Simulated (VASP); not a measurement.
# Zr2Cd (Fmmm) in VASP: further runs, part 2 of 2

VASP 6.6.1. The steps go on from the part before.

## (3) Electric field gradients, PBEsol (22.29 Å³/atom)

This run uses another cell than the first one, of 22.29 Å³/atom.

The input, INCAR:

```
PREC = Accurate
ENCUT = 520
EDIFF = 1E-8
ISMEAR = -1
SIGMA = 0.05
LREAL = False
LASPH = True
NELM = 80
ALGO = Normal
ISIF = 2
LWAVE = False
LCHARG = False
GGA = PS
LEFG = True
NBANDS = 25
```

The input, KPOINTS:

```
regular mesh
0
Gamma
  12 12 12
```

The input, POSCAR:

```
Zr2Cd
1.0
    0.0000000000      2.1883400586      6.9998424303
    2.1823217250      0.0000000000      6.9998424303
    2.1823217250      2.1883400586      0.0000000000
Zr Cd
2 1
Direct
    0.1688392900      0.1688392900      0.8311607100
    0.8311607100      0.8311607100      0.1688392900
    0.5000000000      0.5000000000      0.5000000000
```

Potentials or basis: VASP PAW PBE potentials, release 64 (Zr_sv, Cd).

Launch:

```sh
$ cat potpaw_PBE.64/Zr_sv/POTCAR potpaw_PBE.64/Cd/POTCAR > POTCAR
$ mpirun -np 1 vasp_std > vasp.out
```

OUTCAR:

```text
PREC = Accurate
   ENCUT = 520
   EDIFF = 1E-8
   ISMEAR = -1
   LREAL = False
   LASPH = True
   NELM = 80
   ISIF = 2
   GGA = PS

 ion  position               nearest neighbor table
   1  0.169  0.169  0.831-   2 3.15   2 3.15   2 3.15   2 3.15   3 3.22   3 3.22   3 3.22   3 3.22

   2  0.831  0.831  0.169-   1 3.15   1 3.15   1 3.15   1 3.15   3 3.22   3 3.22   3 3.22   3 3.22

   3  0.500  0.500  0.500-   1 3.22   1 3.22   2 3.22   2 3.22   2 3.22   1 3.22   1 3.22   2 3.22

  LATTYP: Found a face centered orthorhombic cell.
 ALAT       =     4.3646434500
 B/A-ratio  =     1.0027577664
[... 896 lines left out ...]

 Electric field gradients (V/A^2)
---------------------------------------------------------------------
 ion       V_xx      V_yy      V_zz      V_xy      V_xz      V_yz
---------------------------------------------------------------------
   1       2.189     2.873    -5.063     0.000     0.000     0.000
   2       2.189     2.873    -5.063     0.000     0.000     0.000
   3      50.423    49.883  -100.305     0.002     0.000     0.000
---------------------------------------------------------------------

 Electric field gradients after diagonalization (V/A^2)
 (convention: |V_zz| > |V_xx| > |V_yy|)
----------------------------------------------------------------------
 ion       V_xx      V_yy      V_zz     asymmetry (V_yy - V_xx)/ V_zz
----------------------------------------------------------------------
   1       2.873     2.189    -5.063       0.135
   2       2.873     2.189    -5.063       0.135
   3      50.423    49.882  -100.305       0.005
----------------------------------------------------------------------

           NMR quadrupolar parameters

 Cq : quadrupolar parameter    Cq=e*Q*V_zz/h
 eta: asymmetry parameters     (V_yy - V_xx)/ V_zz
 Q  : nuclear electric quadrupole moment in mb (millibarn)
----------------------------------------------------------------------
 ion       Cq(MHz)       eta       Q (mb)
----------------------------------------------------------------------
   1      -0.012       0.135       1.000
   2      -0.012       0.135       1.000
   3      -0.243       0.005       1.000
----------------------------------------------------------------------
```

OSZICAR:

```text
N       E                     dE             d eps       ncg     rms          rms(c)
DAV:   1     0.335882074857E+03    0.33588E+03   -0.19429E+04 14008   0.144E+03
DAV:   2     0.107529886010E+01   -0.33481E+03   -0.32653E+03 16071   0.419E+02
DAV:   3    -0.205794431195E+02   -0.21655E+02   -0.21391E+02 25312   0.855E+01
DAV:   4    -0.213023668444E+02   -0.72292E+00   -0.72089E+00 16619   0.135E+01
DAV:   5    -0.213256835572E+02   -0.23317E-01   -0.23308E-01 21831   0.172E+00    0.158E+01
DAV:   6    -0.199504943661E+02    0.13752E+01   -0.42940E+00 15503   0.142E+01    0.678E+00
DAV:   7    -0.197864408057E+02    0.16405E+00   -0.63307E-01 16921   0.485E+00    0.172E+00
DAV:   8    -0.197782956617E+02    0.81451E-02   -0.67192E-02 20223   0.137E+00    0.928E-01
DAV:   9    -0.197785065272E+02   -0.21087E-03   -0.11966E-02 16632   0.988E-01    0.101E-01
DAV:  10    -0.197783586200E+02    0.14791E-03   -0.10813E-03 17424   0.250E-01    0.470E-02
DAV:  11    -0.197783736814E+02   -0.15061E-04   -0.68852E-05 18111   0.632E-02    0.170E-02
DAV:  12    -0.197783803521E+02   -0.66706E-05   -0.97922E-06 17854   0.254E-02    0.578E-03
DAV:  13    -0.197783799636E+02    0.38853E-06   -0.77936E-07 17707   0.721E-03    0.774E-04
DAV:  14    -0.197783800016E+02   -0.38005E-07   -0.42653E-08 17860   0.135E-03    0.310E-04
DAV:  15    -0.197783800075E+02   -0.59908E-08   -0.36603E-09  8660   0.421E-04
   1 F= -.19778380E+02 E0= -.19766524E+02  d E =-.237112E-01
```

stdout:

```text
POSCAR found type information on POSCAR ZrCd
 POSCAR found :  2 types and       3 ions
 scaLAPACK will be used
 -----------------------------------------------------------------------------
|                                                                             |
|                                                                             |
|     You enforced a specific xc type in the INCAR file but a different       |
|     I HOPE YOU KNOW WHAT YOU ARE DOING!                                     |
|                                                                             |
 -----------------------------------------------------------------------------

 LDA part: xc-table for (Slater+PW92), standard interpolation
 POSCAR, INCAR and KPOINTS ok, starting setup
 FFT: planning ... GRIDC
 FFT: planning ... GRID_SOFT
 FFT: planning ... GRID
 WAVECAR not read
 entering main loop
ion   1

ion   2

ion   3
```

It took 11 min on 1 thread of Intel Xeon Platinum 8375C at 2.90GHz (Ice Lake), shared host; peak memory 0.58 GiB.

What came out:

```
Free energy                             : -19.7784 eV
Pressure                                : -3.5 GPa
Largest force                           : 0.033 eV/Å
Band gap on the k mesh                  : zero (bands 18 and 19 overlap by 0.73 eV)
Largest electric field gradient by atom : Zr -5.1; Cd -100.3 V/Å²
```

Forces in eV/Å, atoms in the order of the input:
```
Zr   0.000  0.000  0.033
Zr   0.000  0.000 -0.033
Cd   0.000  0.000  0.000
```

Electric field gradients, principal values (V/Å²):
| atom | least | middle | greatest (by size) |
| --- | --- | --- | --- |
| 1 Zr | 2.189 | 2.873 | -5.063 |
| 2 Zr | 2.189 | 2.873 | -5.063 |
| 3 Cd | 49.882 | 50.423 | -100.305 |

Caveat: the cell stands under tension; without QUAD_EFG the Cq values of the log hold for a quadrupole moment of 1 mb, not for the nuclei; the PAW data sets were made with another functional, which shifts forces and pressure a little.
